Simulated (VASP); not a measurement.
# YF3 (Pnma) in VASP: further runs

Runs on YF3. Level: PBEsol. Tasks: single point, relaxation of shape and atoms at fixed volume.

Program: VASP 6.6.1. These are calculated values, not measurements. Logs are shortened: lines on timing, memory, paths and dates and some standing lists are left out, and cuts for length are marked.

## (1) The cell of the first run

Symmetry: Pnma, No. 62, orthorhombic system. Conventional cell: a = 6.266 Å, b = 6.876 Å, c = 4.524 Å, α = 90.00°, β = 90.00°, γ = 90.00°. Within 3.0 Å of Y (site symmetry m) lie 9 F at 2.24 to 2.71 Å. Within 3.0 Å of F (site symmetry m) lie 3 Y at 2.24 to 2.71 Å and 10 F at 2.63 to 2.90 Å. F (site symmetry 1) has 3 Y at 2.29 to 2.32 Å and 9 F at 2.54 to 2.90 Å within 3.0 Å.

## (2) Single point, PBEsol (12.18 Å³/atom)

Contents of INCAR:

```
PREC = Accurate
ENCUT = 520
EDIFF = 1E-6
ISMEAR = 0
SIGMA = 0.02
LREAL = Auto
LASPH = True
NELM = 80
ALGO = Normal
ISIF = 2
LWAVE = False
LCHARG = False
GGA = PS
NBANDS = 78
```

Contents of KPOINTS:

```
regular mesh
0
Gamma
  4 4 6
```

Contents of POSCAR:

```
YF3
1.0
    6.2656712777      0.0000000000      0.0000000000
    0.0000000000      6.8764357322      0.0000000000
    0.0000000000      0.0000000000      4.5238744481
Y F
4 12
Direct
    0.3672515990      0.2500000000      0.0507635440
    0.1327484010      0.7500000000      0.5507635440
    0.8672515990      0.2500000000      0.4492364560
    0.6327484010      0.7500000000      0.9492364560
    0.5286136523      0.2500000000      0.6065936984
    0.9713863477      0.7500000000      0.1065936984
    0.0286136523      0.2500000000      0.8934063016
    0.4713863477      0.7500000000      0.3934063016
    0.1632708920      0.0633716142      0.3642309767
    0.3367291080      0.9366283858      0.8642309767
    0.6632708920      0.4366283858      0.1357690233
    0.8367291080      0.5633716142      0.6357690233
    0.8367291080      0.9366283858      0.6357690233
    0.6632708920      0.0633716142      0.1357690233
    0.3367291080      0.5633716142      0.8642309767
    0.1632708920      0.4366283858      0.3642309767
```

Potentials or basis: VASP PAW PBE potentials, release 64 (Y_sv, F).

Started as:

```
> cat potpaw_PBE.64/Y_sv/POTCAR potpaw_PBE.64/F/POTCAR > POTCAR
> mpirun -np 1 vasp_std > vasp.out
```

OUTCAR:

```text
PREC = Accurate
   ENCUT = 520
   EDIFF = 1E-6
   ISMEAR = 0
   LREAL = Auto
   LASPH = True
   NELM = 80
   ISIF = 2
   GGA = PS

 ion  position               nearest neighbor table
   1  0.367  0.250  0.051-   7 2.24   5 2.25  11 2.29  14 2.29   9 2.30  16 2.30  15 2.32  10 2.32
                             5 2.71   3 3.61   3 3.61   4 3.85   4 3.85   3 4.15   3 4.15
   2  0.133  0.750  0.551-   8 2.24   6 2.25  12 2.29  13 2.29  10 2.30  15 2.30   9 2.32  16 2.32
                             6 2.71   4 3.61   4 3.61   3 3.85   3 3.85   4 4.15   4 4.15
   3  0.867  0.250  0.449-   5 2.24   7 2.25   9 2.29  16 2.29  14 2.30  11 2.30  12 2.32  13 2.32
                             7 2.71   1 3.61   1 3.61   2 3.85   2 3.85   1 4.15   1 4.15
   4  0.633  0.750  0.949-   6 2.24   8 2.25  10 2.29  15 2.29  13 2.30  12 2.30  14 2.32  11 2.32
                             8 2.71   2 3.61   2 3.61   1 3.85   1 3.85   2 4.15   2 4.15
   5  0.529  0.250  0.607-   3 2.24   1 2.25   1 2.71
   6  0.971  0.750  0.107-   4 2.24   2 2.25   2 2.71
   7  0.029  0.250  0.893-   1 2.24   3 2.25   3 2.71
   8  0.471  0.750  0.393-   2 2.24   4 2.25   4 2.71
   9  0.163  0.063  0.364-   3 2.29   1 2.30   2 2.32
  10  0.337  0.937  0.864-   4 2.29   2 2.30   1 2.32
  11  0.663  0.437  0.136-   1 2.29   3 2.30   4 2.32
  12  0.837  0.563  0.636-   2 2.29   4 2.30   3 2.32
  13  0.837  0.937  0.636-   2 2.29   4 2.30   3 2.32
  14  0.663  0.063  0.136-   1 2.29   3 2.30   4 2.32
  15  0.337  0.563  0.864-   4 2.29   2 2.30   1 2.32
  16  0.163  0.437  0.364-   3 2.29   1 2.30   2 2.32

  LATTYP: Found a simple orthorhombic cell.
 ALAT       =     4.5238744481
 B/A-ratio  =     1.3850232471
 C/A-ratio  =     1.5200323995

  Lattice vectors:

 A1 = (   0.0000000000,   0.0000000000,   4.5238744481)
 A2 = (   6.2656712777,   0.0000000000,   0.0000000000)
 A3 = (   0.0000000000,   6.8764357322,   0.0000000000)

Analysis of symmetry for initial positions (statically):
=====================================================================
 Subroutine PRICEL returns:
 Original cell was already a primitive cell.

 Routine SETGRP: Setting up the symmetry group for a
 simple orthorhombic supercell.

 Subroutine GETGRP returns: Found  8 space group operations
 (whereof  2 operations were pure point group operations)
 out of a pool of  8 trial point group operations.

The static configuration has the point symmetry S_2 .
 The point group associated with its full space group is D_2h.

Analysis of symmetry for dynamics (positions and initial velocities):
=====================================================================
 Subroutine PRICEL returns:
 Original cell was already a primitive cell.

 Routine SETGRP: Setting up the symmetry group for a
 simple orthorhombic supercell.

 Subroutine GETGRP returns: Found  8 space group operations
 (whereof  2 operations were pure point group operations)
 out of a pool of  8 trial point group operations.

The dynamic configuration has the point symmetry S_2 .
 The point group associated with its full space group is D_2h.

 Subroutine INISYM returns: Found  8 space group operations
 (whereof  2 operations are pure point group operations),
 and found     1 'primitive' translations

----------------------------------------------------------------------------------------

                                     Primitive cell

  volume of cell :     194.9133

  direct lattice vectors                    reciprocal lattice vectors
     6.265671278  0.000000000  0.000000000     0.159599819  0.000000000  0.000000000
     0.000000000  6.876435732  0.000000000     0.000000000  0.145424176  0.000000000
     0.000000000  0.000000000  4.523874448     0.000000000  0.000000000  0.221049459

  length of vectors
     6.265671278  6.876435732  4.523874448     0.159599819  0.145424176  0.221049459

  position of ions in fractional coordinates (direct lattice)
     0.367251599  0.250000000  0.050763544
     0.132748401  0.750000000  0.550763544
     0.867251599  0.250000000  0.449236456
     0.632748401  0.750000000  0.949236456
     0.528613652  0.250000000  0.606593698
     0.971386348  0.750000000  0.106593698
[... 8 lines left out ...]
     0.336729108  0.563371614  0.864230977
     0.163270892  0.436628386  0.364230977

  ion indices of the primitive-cell ions
   primitive index   ion index
                 1           1
                 2           2
                 3           3
                 4           4
                 5           5
                 6           6
[... 8 lines left out ...]
                15          15
                16          16

----------------------------------------------------------------------------------------

 KPOINTS: regular mesh

Automatic generation of k-mesh.
 Grid dimensions read from file:
 generate k-points for:    4    4    6

 Generating k-lattice:

  Cartesian coordinates                     Fractional coordinates (reciprocal lattice)
     0.039899955  0.000000000  0.000000000     0.250000000  0.000000000  0.000000000
     0.000000000  0.036356044  0.000000000     0.000000000  0.250000000  0.000000000
     0.000000000  0.000000000  0.036841577     0.000000000  0.000000000  0.166666667

  Length of vectors
     0.039899955  0.036356044  0.036841577

  Shift w.r.t. Gamma in fractional coordinates (k-lattice)
     0.000000000  0.000000000  0.000000000

 Subroutine IBZKPT returns following result:
 ===========================================

 Found     36 irreducible k-points:

 Following reciprocal coordinates:
            Coordinates               Weight
  0.000000  0.000000  0.000000      1.000000
  0.250000  0.000000  0.000000      2.000000
  0.500000  0.000000  0.000000      1.000000
  0.000000  0.250000  0.000000      2.000000
  0.250000  0.250000  0.000000      4.000000
  0.500000  0.250000  0.000000      2.000000
[... 16 lines left out ...]
  0.250000  0.250000  0.333333      8.000000
  0.500000  0.250000  0.333333      4.000000
 [... further k-points ...]
   k-points           NKPTS =     36   k-points in BZ     NKDIM =     36   number of bands    NBANDS=     78
   number of dos      NEDOS =    301   number of ions     NIONS =     16
   total plane-waves  NPLWV =  93312
   dimension x,y,z NGX =    48 NGY =   54 NGZ =   36
   dimension x,y,z NGXF=    96 NGYF=  108 NGZF=   72
   ions per type =               4  12
   NGX,Y,Z   is equivalent  to a cutoff of  12.74, 13.06, 13.23 a.u.
   NGXF,Y,Z  is equivalent  to a cutoff of  25.47, 26.11, 26.46 a.u.
 SYSTEM =  unknown system
   PREC   = accura    normal or accurate (medium, high low for compatibility)
   ISTART =      0    job   : 0-new  1-cont  2-samecut
   ICHARG =      2    charge: 1-file 2-atom 10-const
   ISPIN  =      1    spin polarized calculation?
   LNONCOLLINEAR =      F non collinear calculations
   LSORBIT =      F    spin-orbit coupling
   LASPH  =      T    aspherical Exc in radial PAW
   ENCUT  =  520.0 eV  38.22 Ry    6.18 a.u.  11.65 12.79  8.41*2*pi/ulx,y,z
   NELM   =     80;   NELMIN=  2; NELMDL= -5     # of ELM steps
   EDIFF  = 0.1E-05   stopping-criterion for ELM
   LREAL  =      T    real-space projection
   EDIFFG = 0.1E-04   stopping-criterion for IOM
   NSW    =      0    number of steps for IOM
   IBRION =     -1    ionic relax: 0-MD 1-quasi-New 2-CG
   NFREE  =      0    steps in history (QN), initial steepest desc. (CG)
   ISIF   =      2    stress and relaxation
   ISYM   =      2    0-nonsym 1-usesym 2-fastsym
   POTIM  = 0.5000    time-step for ionic-motion
   TEBEG  =    0.0;   TEEND  =   0.0 temperature during run
   PSTRESS=    0.0 pullay stress
   NELECT =     128.0000    total number of electrons
   NUPDOWN=      -1.0000    fix difference up-down
   EMIN   =  10.00;   EMAX   =-10.00  energy-range for DOS
   EFERMI =   0.00;   METHOD = LEGACY
   ISMEAR =     0;   SIGMA  =   0.02  broadening in eV -4-tet -1-fermi 0-gaus
   EFERMI_NEDOS =   21; number of points for ismear=-14 and -15
   IALGO  =     38    algorithm
   IMIX   =      4    mixing-type and parameters
     AMIX     =   0.40;   BMIX     =  1.00
     AMIX_MAG =   1.60;   BMIX_MAG =  1.00
  volume/ion in A,a.u.               =      12.18        82.21
  Fermi-wavevector in a.u.,A,eV,Ry     =   1.422976  2.689035 27.549911  2.024861
  Thomas-Fermi vector in A             =   2.543623
   LORBIT       =      0    0 simple, 1 ext, 2 COOP (PROOUT), +10 PAW based schemes
   GGA     = PS    functional components
   LHFCALC =     F    Hartree Fock is set to
   AEXX    =    0.0000 exact exchange contribution
   IVDW    =     0    specifies the selected vdW correction
   LEPSILON=     F    determine dielectric tensor
   LRPA    =     F    only Hartree local field effects (RPA)
 non-spin polarized calculation
 Gauss-broadening in eV      SIGMA  =   0.02
  energy-cutoff  :      520.00
  volume of cell :      194.91
 maximum number of plane-waves:      5278
 NGX is ok and might be reduce to    48
   NGX = 23   NGY = 25   NGZ = 17

 number of electron     128.0000059 magnetization

 Free energy of the ion-electron system (eV)
  ---------------------------------------------------
  ext. energy  EPLUGINS =         0.00000000
  ---------------------------------------------------
  free energy    TOTEN  =      -117.30577148 eV

  energy without entropy =     -117.30577148  energy(sigma->0) =     -117.30577148

 E-fermi :  -0.4859     XC(G=0): -10.7466

 val. band max:       -0.6170029714   @ k =   0.0000   0.0000   0.5000
 cond. band min:       7.0364287925   @ k =   0.0000   0.0000   0.0000
 fundamental gap:      7.6534317638
 Fermi energy:        -0.4859360935

 k-point     1 :       0.0000    0.0000    0.0000
  band No.  band energies     occupation
      1     -39.2587      2.00000
      2     -39.2309      2.00000
      3     -39.2076      2.00000
      4     -39.1988      2.00000
      5     -22.0109      2.00000
      6     -21.9259      2.00000
[... 68 lines left out ...]
     75       8.4624      0.00000
     76       8.6512      0.00000

 k-point     2 :       0.2500    0.0000    0.0000
  band No.  band energies     occupation
      1     -39.2517      2.00000
      2     -39.2258      2.00000
      3     -39.2160      2.00000
      4     -39.2026      2.00000
      5     -21.9313      2.00000
      6     -21.8661      2.00000
[... 68 lines left out ...]
     75       8.4772      0.00000
     76       8.6596      0.00000

 k-point     3 :       0.5000    0.0000    0.0000
  band No.  band energies     occupation
      1     -39.2344      2.00000
      2     -39.2344      2.00000
      3     -39.2137      2.00000
      4     -39.2137      2.00000
      5     -21.7033      2.00000
      6     -21.7033      2.00000
[... 1648 lines left out ...]
     75       8.6443      0.00000
     76       8.8668      0.00000

 k-point    24 :       0.5000    0.2500    0.3333
  band No.  band energies     occupation
      1     -39.2292      2.00000
      2     -39.2292      2.00000
      3     -39.2159      2.00000
      4     -39.2159      2.00000
      5     -21.8348      2.00000
      6     -21.8348      2.00000
[... 68 lines left out ...]
     75       8.6621      0.00000
     76       8.6621      0.00000

 [... further k-points ...]

 [bands above 76 left out]

------------------------ aborting loop because EDIFF is reached ----------------------------------------

  FORCE on cell =-STRESS in cart. coord.  units (eV):
  Direction    XX          YY          ZZ          XY          YZ          ZX
  --------------------------------------------------------------------------------------
  -------------------------------------------------------------------------------------
  Total       -2.5723665     -2.7239864     -2.5996459      0.0000000      0.0000000      0.0000000
  in kB      -21.1447174    -22.3910251    -21.3689526      0.0000000      0.0000000      0.0000000
  external PRESSURE =     -21.6348983 kB  Pullay stress =       0.0000000 kB

 VOLUME and BASIS-vectors are now :
 -----------------------------------------------------------------------------
  energy-cutoff  :      520.00
  volume of cell :      194.91
      direct lattice vectors                 reciprocal lattice vectors
     6.265671278  0.000000000  0.000000000     0.159599819  0.000000000  0.000000000
     0.000000000  6.876435732  0.000000000     0.000000000  0.145424176  0.000000000
     0.000000000  0.000000000  4.523874448     0.000000000  0.000000000  0.221049459

 POSITION                                       TOTAL-FORCE (eV/Angst)
 -----------------------------------------------------------------------------------
      2.30108      1.71911      0.22965        -0.006466     -0.000000      0.002972
      0.83176      5.15733      2.49159         0.006466     -0.000000      0.002972
      5.43391      1.71911      2.03229        -0.006466     -0.000000     -0.002972
      3.96459      5.15733      4.29423         0.006466     -0.000000     -0.002972
      3.31212      1.71911      2.74415        -0.001693     -0.000000     -0.000968
      6.08639      5.15733      0.48222         0.001693     -0.000000     -0.000968
[... 8 lines left out ...]
      2.10983      3.87399      3.90967        -0.003188     -0.003675     -0.001189
      1.02300      3.00245      1.64774         0.003188      0.003675     -0.001189
 -----------------------------------------------------------------------------------
    total drift:                                0.000000      0.000000     -0.000000

  FREE ENERGIE OF THE ION-ELECTRON SYSTEM (eV)
  ---------------------------------------------------
  free  energy   TOTEN  =      -117.3057714847 eV

  energy  without entropy=     -117.3057714847  energy(sigma->0) =     -117.30577148
```

It took 28 min on 1 thread of Intel Xeon 8259CL, shared host; peak memory 0.51 GiB.

Results:

| Quantity | Value |
| --- | --- |
| Free energy | -117.3058 eV |
| Pressure | -2.2 GPa |
| Largest force | 0.007 eV/Å |
| Band gap on the k mesh | 7.65 eV (least direct gap 7.73 eV) |

Forces on the atoms (eV/Å):
```
Y   -0.006  0.000  0.003
Y    0.006  0.000  0.003
Y   -0.006  0.000 -0.003
Y    0.006  0.000 -0.003
F   -0.002  0.000 -0.001
F    0.002  0.000 -0.001
F   -0.002  0.000  0.001
F    0.002  0.000  0.001
F    0.003 -0.004 -0.001
F   -0.003  0.004 -0.001
F    0.003  0.004  0.001
F   -0.003 -0.004  0.001
F   -0.003  0.004  0.001
F    0.003 -0.004  0.001
F   -0.003 -0.004 -0.001
F    0.003  0.004 -0.001
```

Stress tensor (GPa, compression positive):
```
-2.11  0.00  0.00
 0.00 -2.24  0.00
 0.00  0.00 -2.14
```

Levels at points of the mesh, in eV from the valence-band top:
| k point | band 61 | band 62 | band 63 | band 64 | band 65 | band 66 | band 67 | band 68 |
| --- | --- | --- | --- | --- | --- | --- | --- | --- |
| (0.00, 0.00, 0.00) | -0.15 | -0.10 | -0.08 | -0.08 | 7.65 | 8.06 | 8.13 | 8.26 |
| (0.50, 0.00, 0.00) | -0.20 | -0.20 | -0.15 | -0.15 | 7.93 | 7.93 | 8.31 | 8.31 |
| (0.00, 0.50, 0.00) | -0.28 | -0.28 | -0.15 | -0.15 | 7.91 | 7.91 | 8.25 | 8.25 |
| (0.50, 0.50, 0.00) | -0.19 | -0.19 | -0.19 | -0.19 | 8.10 | 8.10 | 8.10 | 8.10 |
| (0.00, 0.00, 0.50) | -0.45 | -0.45 | 0.00 | 0.00 | 7.75 | 7.75 | 8.11 | 8.11 |
| (0.50, 0.00, 0.50) | -0.42 | -0.42 | -0.02 | -0.02 | 7.78 | 7.78 | 8.19 | 8.19 |
| (0.00, 0.50, 0.50) | -0.40 | -0.40 | -0.14 | -0.14 | 7.93 | 7.93 | 8.04 | 8.04 |
| (0.50, 0.50, 0.50) | -0.24 | -0.24 | -0.24 | -0.24 | 8.03 | 8.03 | 8.03 | 8.03 |

Caveat: the PAW data sets were made with another functional, which shifts forces and pressure a little. A k mesh can miss the band edges.

[end of part 1 of 2]
